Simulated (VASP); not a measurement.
# ZnCr2S4 (Kalininite): magnetic orders, part 3 of 3

Wanted: the lowest of several collinear orders of ZnCr2S4 (Kalininite). The start is a cell from a database of measured crystal structures.

VASP 6.6.1, plane waves and PAW; the level of theory is named at each step.

Still holding for the runs below: The magnetic state follows from one typed start and may not be the lowest.

So far, largest spin moment in the PAW sphere (μB): step 2 (magnetic order, start order ferro) 3.11.

### Step 3. Magnetic order, start order antiferro (continued)

Level of this step: PBE, DFT+U (Cr d 3.5 eV), spin-polarised, from moments of both signs; plane waves and PAW (Zn, Cr_pv, S) (VASP).

Valence density in the ac plane at fractional y = 0.384, with atoms of S within 0.2 Å of it. It is the smooth field of the valence electrons, not physical close to the nuclei.

Ten even steps from '_' (0.0 e/Å³) to '@' (1.1 e/Å³), each cell a mean:
```
______..--##@@@@**::______..==%%@@@@##--
::____..--%%@@##%%**::____..--%%##==%%##
++..____::##%%::--@@++..____::##%%::==@@
**::..__..==@@**--@@##--..__..==%%%%##@@
**::..____::++%%@@@@%%--..____..==##%%%%
--::..____..::==****++--..______..::--==
..__________....::::::....__________....
________..........................______
________::----::....____....------..____
______..--**%%##==::____..::++%%##++::__
______..--%%@@@@%%++::....::**@@@@@@**::
::____..::##%%::++%%==....::**@@----%%**
--......::++@@==::@@##::....==%%**::##@@
++::::::::--##@@%%@@%%--....::++@@%%@@@@
==::--====----++##%%**--..__..::==##%%##
::::::++%%==::::::----::..______..::----
..__..::++==::........______________....
______..::--::..____________......______
________::::::..____________::::::..____
______..::==++==::________..--****++::__
```
Columns run along a (7.1 Å), rows up along c (7.1 Å). Atoms in or near the plane, at fractional coordinates: S at (0.38, 0.38), S at (0.38, 0.85), S at (0.87, 0.87), S at (0.85, 0.38).

The largest moment at the end is 3.04 μB, and the moments of the cell sum to 0.00 μB.

### Step 4. Magnetic order, start order ferri

Input file INCAR:

```
SYSTEM = ZnCr2S4
PREC = Normal
ENCUT = 350
EDIFF = 1E-06
NELM = 150
ISMEAR = -1
SIGMA = 0.1
LREAL = .FALSE.
ALGO = Normal
GGA = PE
NBANDS = 77
ISPIN = 2
MAGMOM = 0 0 3 3 3 -3 0 0 0 0 0 0 0 0
LDAU = .TRUE.
LDAUTYPE = 2
LDAUL = -1 2 -1
LDAUU = 0 3.5 0
LDAUJ = 0 0 0
LDAUPRINT = 1
LASPH = .TRUE.
LMAXMIX = 4
LORBIT = 11
LWAVE = .FALSE.
LCHARG = .FALSE.
KPAR = 4
AMIX = 0.2
BMIX = 1E-04
AMIX_MAG = 0.8
BMIX_MAG = 1E-04
```

Input file POSCAR:

```
ZnCr2S4
1.0
    0.0000000000      4.9930000000      4.9930000000
    4.9930000000      0.0000000000      4.9930000000
    4.9930000000      4.9930000000      0.0000000000
Zn Cr S
2 4 8
Direct
    0.0000000000      0.0000000000      0.0000000000
    0.2500000000      0.2500000000      0.2500000000
    0.6250000000      0.6250000000      0.6250000000
    0.1250000000      0.6250000000      0.6250000000
    0.6250000000      0.6250000000      0.1250000000
    0.6250000000      0.1250000000      0.6250000000
    0.3842000000      0.3842000000      0.3842000000
    0.4026000000      0.8658000000      0.8658000000
    0.3842000000      0.3842000000      0.8474000000
    0.8658000000      0.4026000000      0.8658000000
    0.8474000000      0.3842000000      0.3842000000
    0.8658000000      0.8658000000      0.8658000000
    0.3842000000      0.8474000000      0.3842000000
    0.8658000000      0.8658000000      0.4026000000
```

Input file KPOINTS:

```
Automatic mesh
0
Gamma
4 4 4
0 0 0
```

The projector-augmented-wave data sets are Zn, Cr_pv and S (PBE family, release 64).

Command:

```console
> mpirun -np 4 vasp_std
```

What it wrote:

```text
[... set-up lines as in an earlier step ...]
 entering main loop
       N       E                     dE             d eps       ncg     rms          rms(c)
DAV:   1     0.112217589622E+04    0.11222E+04   -0.47655E+04  4316   0.128E+03
DAV:   2     0.816820933904E+02   -0.10405E+04   -0.99308E+03  4004   0.393E+02
DAV:   3    -0.695666894462E+02   -0.15125E+03   -0.14320E+03  4824   0.146E+02
DAV:   4    -0.788143383701E+02   -0.92476E+01   -0.91483E+01  4792   0.354E+01
[...]
DAV:  16    -0.753969181848E+02   -0.30961E-04   -0.68398E-05  4915   0.818E-02    0.145E-02
DAV:  17    -0.753969200515E+02   -0.18668E-05   -0.23557E-05  4864   0.195E-02    0.983E-03
DAV:  18    -0.753969200636E+02   -0.12011E-07   -0.15112E-06  2776   0.542E-03
   1 F= -.75396920E+02 E0= -.75396621E+02  d E =-.598197E-03  mag=     6.0000
```

The job ended after 85 s (4 MPI ranks of AMD EPYC 7R43, shared host; peak memory 1.2 GiB; 5.5 min of CPU time).

OUTCAR, selected parts (step 4):

```text
  Total        6.3876957      6.3876957      6.3876957      0.4003758      0.4003758     -0.4003758
  in kB       41.1093024     41.1093024     41.1093024      2.5766991      2.5766991     -2.5766991
  external PRESSURE =      41.1093024 kB  Pullay stress =       0.0000000 kB

 POSITION                                       TOTAL-FORCE (eV/Angst)
 -----------------------------------------------------------------------------------
      0.00000      0.00000      0.00000        -0.012717      0.012717     -0.012717
      2.49650      2.49650      2.49650         0.012717     -0.012717      0.012717
      6.24125      6.24125      6.24125        -0.000000      0.000000      0.000000
      6.24125      3.74475      3.74475        -0.000000      0.000000      0.000000
      3.74475      3.74475      6.24125        -0.000000      0.000000      0.000000
      3.74475      6.24125      3.74475        -0.000000      0.000000      0.000000
      3.83662      3.83662      3.83662        -0.119391     -0.133353     -0.119391
      8.64588      6.33312      6.33312         0.119391     -0.119391     -0.133353
      6.14938      6.14938      3.83662         0.133353      0.119391     -0.119391
      6.33312      8.64588      6.33312        -0.061843      0.061843     -0.061843
      3.83662      6.14938      6.14938        -0.119391      0.119391      0.133353
      8.64588      8.64588      8.64588         0.119391      0.133353      0.119391
      6.14938      3.83662      6.14938         0.061843     -0.061843      0.061843
      6.33312      6.33312      8.64588        -0.133353     -0.119391      0.119391
 -----------------------------------------------------------------------------------
    total drift:                                0.000000      0.000000      0.000000

  FREE ENERGIE OF THE ION-ELECTRON SYSTEM (eV)
  ---------------------------------------------------
  free  energy   TOTEN  =       -75.3969200636 eV

  energy  without entropy=      -75.3963218667  energy(sigma->0) =      -75.39662097

 magnetization (x)
# of ion       s       p       d       tot
------------------------------------------
    1        0.004   0.006  -0.003   0.007
    2        0.004   0.006  -0.003   0.007
    3        0.034   0.036   3.001   3.071
    4        0.034   0.036   3.001   3.071
    5        0.034   0.036   3.001   3.071
    6       -0.019  -0.026  -2.952  -2.997
    7       -0.003  -0.036   0.000  -0.039
    8       -0.003  -0.036   0.000  -0.039
    9       -0.003  -0.036   0.000  -0.039
   10       -0.008  -0.096   0.000  -0.104
   11       -0.003  -0.036   0.000  -0.039
   12       -0.003  -0.036   0.000  -0.039
   13       -0.008  -0.096   0.000  -0.104
   14       -0.003  -0.036   0.000  -0.039
--------------------------------------------------
tot          0.058  -0.312   6.044   5.790

[... 2 parts as in an earlier step ...]

[... 1 further part left out ...]
[key lines of the parts left out:]
E-fermi :   5.4538
```

The largest moment at the end is 3.07 μB, and the moments of the cell sum to 6.00 μB.

### Step 5. Summary

This step: collinear magnetic orders, PBE, DFT+U (Cr d 3.5 eV); plane waves and PAW (VASP 6.6.1).

This step runs nothing: it gathers the runs above.

This step gave:

```
mean moment in the lowest run : 3.107 μB
```

Orders, by row:

```
    order  signs  energy above the lowest (meV/magnetic atom)  total moment (μB)  mean moment on carriers (μB)  gap on the mesh (eV)  signs at the end, of the atoms given a moment
    ferro   ++++                                            0                 12                         3.107                 1.003                                           ++++
antiferro   ++--                                        34.09                  0                         3.035                 1.342                                           ++--
    ferri   +++-                                        25.59                  6                         3.053                 1.319                                           +++-
```

### Step 6. What came out

```yaml
lowest_order: fm
mean_moment_in_the_lowest_run: 3.11 μB
```

The lowest run started as ferro and holds 3.11 μB on average over the atoms that were given a moment; the next state, from ferri, lies 25.6 meV a magnetic atom higher. It ends with the signs ++++ and a net moment of 12.00 μB a cell: all moments parallel. The cell was not relaxed for each state; their pressures run from 4.1 to 4.2 GPa, which can move the order. Only these collinear orders were tried, and their comparison leaves spin-orbit coupling out.

[Lines on the potential files, build, host, timing and source positions are cut from VASP's logs without a mark.]

[Logs are printed without paths, hosts, clocks, repeated set-up lines and the standing remarks that a program may print on its own settings, such as how far it seeks lower states.]

[Hosts, paths, dates, database ids (printed as entryN), source tags and the programs' standing remarks are cut or masked in the printed files.]

[Runs that stopped without an error message from VASP are left out.]

[In band tables of VASP the shares of atoms and orbitals are scaled to a sum of 1 inside the atoms' spheres.]
